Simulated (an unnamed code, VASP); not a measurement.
# CdAu: VASP beside the unnamed code

```
CELL_PARAMETERS angstrom
3.20891 0.00000 0.00000
-1.60445 2.77900 0.00000
0.00000 0.00000 4.31823
ATOMIC_POSITIONS crystal
Cd 0.00000 0.00000 0.00000
Au 0.33333 0.66667 0.50000
```

Alike in both runs: task single point; functional PBEsol; k mesh 18 × 18 × 12; occupations gaussian, width 0.15 eV; no spin polarisation.

```csv
,VASP,unnamed code
version,VASP 6.6.1,unnamed code
potentials or method,"VASP PAW PBE potentials, release 64 (Cd, Au), cutoff 520 eV","scalar-relativistic, plane waves, PAW"
valence electrons in the cell,23,39
```

The unnamed code gave:

```
gap on the k mesh at the Fermi level (eV)                     : none
pressure (GPa)                                                : -2.3
traceless stress, the component that is largest in VASP (GPa) : 1.68
```

Q: Which values does VASP return?

A: gap on the k mesh at the Fermi level (eV): none; pressure (GPa): -1.9; traceless stress, the component that is largest in VASP (GPa): 1.91.

VASP's potentials were made for PBE, not for PBEsol. A gap of «none» marks a metal or a gap that the smearing closes. VASP's potentials hold 23 valence electrons a cell and the unnamed code's 39, so a difference there can come from the potentials and not from the codes.

Neither program's run includes spin-orbit coupling.

Run times:

- unnamed code: 7.8 s of wall time on 1 thread of an Intel Xeon Gold 6455B (Sapphire Rapids), started by `dft run input.yaml --threads 1 --pin off --max-ram 2048MiB --backend cpu --events-out ev --progress --plain --runs-dir out`.

Each run was timed once on a host shared with other jobs, which can slow it. A time includes anything else that the run computed. The unnamed code was a development build.
